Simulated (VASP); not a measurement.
# CdTe: convergence, G0W0 on PBEsol

CdTe, F-43m (no. 216), 2 atoms in the cell. PBEsol, GW; PAW potentials Te_GW, Cd_GW (PBE set). VASP 6.6.1.

Wanted: quasiparticle gap at the zone centre within 0.05 eV; correction of the gap between the band edges on the mesh within 0.05 eV.

GW scheme: G0W0; Iterations: 1.

Correction of the gap between the band edges on the mesh: the quasiparticle gap less the starting one, each between the band edges on the mesh, wherever they lie.

POSCAR:
```
CdTe
1.0
    0.0000000000      3.2050000000      3.2050000000
    3.2050000000      0.0000000000      3.2050000000
    3.2050000000      3.2050000000      0.0000000000
Te Cd
1 1
Direct
    0.7500000000      0.7500000000      0.7500000000
    0.0000000000      0.0000000000      0.0000000000
```

The series start from Grid for exchange (PRECFOCK): Normal; Response cutoff (eV): 100; Band count (at most all that the basis holds): filled + 1.5 x plane waves under ENCUTGW; Orbital cutoff (eV): 300; k mesh: 4 4 4; Frequency points: 96; Groups of k points: 1. Each series keeps the choices made before it, and each single choice may use up half of a tolerance. Times cover all steps of a run.

## Grid for exchange (PRECFOCK)

| Grid for exchange (PRECFOCK) | Quasiparticle gap at the zone centre (eV) | Correction of the gap between the band edges on the mesh (eV) | Time (s) |
|---|---|---|---|
| Normal | 1.519 | 0.781 | 74 |
| Fast | 1.517 | 0.778 | 47 |
| Low | 1.517 | 0.778 | 47 |

Chosen: Low, the fastest of those that stay within half of the tolerance.

## Response cutoff (eV)

| Response cutoff (eV) | Quasiparticle gap at the zone centre (eV) | Correction of the gap between the band edges on the mesh (eV) | Time (s) |
|---|---|---|---|
| 50 | 1.457 | 0.719 | 25 |
| 100 | 1.517 | 0.778 | 47 |
| 150 | 1.525 | 0.787 | 92 |
| 200 (reference) | 1.504 | 0.766 | 170 |

Chosen: 100, the loosest value from which every tighter one stays within half of the tolerance.

## Band count (at most all that the basis holds)

| Band count (at most all that the basis holds) | Quasiparticle gap at the zone centre (eV) | Correction of the gap between the band edges on the mesh (eV) | Time (s) |
|---|---|---|---|
| filled + 0.15 x plane waves under ENCUTGW | 1.651 | 0.913 | 16 |
| filled + 0.4 x plane waves under ENCUTGW | 1.617 | 0.879 | 22 |
| filled + 0.8 x plane waves under ENCUTGW | 1.557 | 0.819 | 27 |
| filled + 1.5 x plane waves under ENCUTGW | 1.517 | 0.778 | 47 |
| filled + 2.0 x plane waves under ENCUTGW (reference) | 1.512 | 0.774 | 51 |

Chosen: filled + 1.5 x plane waves under ENCUTGW.

## Orbital cutoff (eV)

| Orbital cutoff (eV) | Quasiparticle gap at the zone centre (eV) | Correction of the gap between the band edges on the mesh (eV) | Time (s) |
|---|---|---|---|
| 250 | 1.516 | 0.777 | 35 |
| 300 | 1.517 | 0.778 | 47 |
| 450 (reference) | 1.524 | 0.781 | 70 |

Chosen: 250.

## k mesh

| k mesh | Quasiparticle gap at the zone centre (eV) | Correction of the gap between the band edges on the mesh (eV) | Time (s) |
|---|---|---|---|
| 2 2 2 | 1.337 | 0.705 | 8.0 |
| 4 4 4 (reference) | 1.516 | 0.777 | 35 |

Chosen: 4 4 4; the next looser run is off by more than half of the tolerance, so convergence isn't shown beyond this value.

## Frequency points

| Frequency points | Quasiparticle gap at the zone centre (eV) | Correction of the gap between the band edges on the mesh (eV) | Time (s) |
|---|---|---|---|
| 8 | 1.526 | 0.787 | 52 |
| 16 | 1.491 | 0.752 | 68 |
| 32 | 1.606 | 0.867 | 31 |
| 64 | 1.553 | 0.814 | 33 |
| 96 | 1.516 | 0.777 | 35 |
| 144 (reference) | 1.498 | 0.759 | 34 |

Chosen: 96.

## Groups of k points

| Groups of k points | Quasiparticle gap at the zone centre (eV) | Correction of the gap between the band edges on the mesh (eV) | Time (s) |
|---|---|---|---|
| 1 | 1.516 | 0.777 | 35 |
| 4 | 1.516 | 0.777 | 32 |

Chosen: 1; no other choice that stays within half of the tolerance saves 30 % of the time.

A joint check of all choices isn't shown.

## The input

INCAR.step1:
```
ALGO     = Normal         # electronic algorithm
EDIFF    = 1E-8           # SCF threshold, eV
ENCUT    = 250            # plane-wave cutoff, eV
GGA      = PS             # functional
ISMEAR   = 0              # smearing method
LASPH    = True           # aspherical terms in the spheres
LCHARG   = False          # write CHGCAR
LREAL    = False          # projectors in reciprocal space
LWAVE    = True           # write WAVECAR
NELM     = 150            # most SCF steps
PREC     = Accurate       # precision mode
SIGMA    = 0.05           # smearing width, eV
```

INCAR.step2, as INCAR.step1 but for:
```
- ALGO = Normal
- NELM = 150
+ ALGO = Exact
+ ISTART = 1
+ LOPTICS = True
+ NBANDS = 232
+ NELM = 1
```

INCAR.step3, as INCAR.step2 but for:
```
- ALGO = Exact
- EDIFF = 1E-8
- LOPTICS = True
- LWAVE = True
- NELM = 1
+ ALGO = EVGW0
+ ENCUTGW = 100
+ LWAVE = False
+ NBANDSGW = 13
+ NELMGW = 1
+ NOMEGA = 96
+ OMEGAMAX = 20
+ PRECFOCK = Low
```

KPOINTS:
```
k-points
0
Gamma
  4 4 4
```

Commands (each step's output is kept before the next begins):
```
cat potpaw_PBE.64/Te_GW/POTCAR potpaw_PBE.64/Cd_GW/POTCAR > POTCAR
cp INCAR.step1 INCAR
mpirun -np 4 vasp_std > vasp.out
cp INCAR.step2 INCAR
mpirun -np 4 vasp_std > vasp.out
cp INCAR.step3 INCAR
mpirun -np 4 vasp_std > vasp.out
```

Limits: spin-orbit coupling is left out, which can change the gap by several tenths of an eV or more with Te.

The chosen input took VASP 6.6.1 35 s on 4 cores (Intel Xeon 6975P-C (Granite Rapids)), a shared host.

## An input that fails: NBANDS above the file's

It runs to its end, but against the unchanged starting input it is off by 2.130 eV in the quasiparticle gap at the zone centre, 2.130 eV in the correction of the gap between the band edges on the mesh.

Changes against the starting input:
```
(step 3)
- NBANDS = 232
+ NBANDS = 348
```
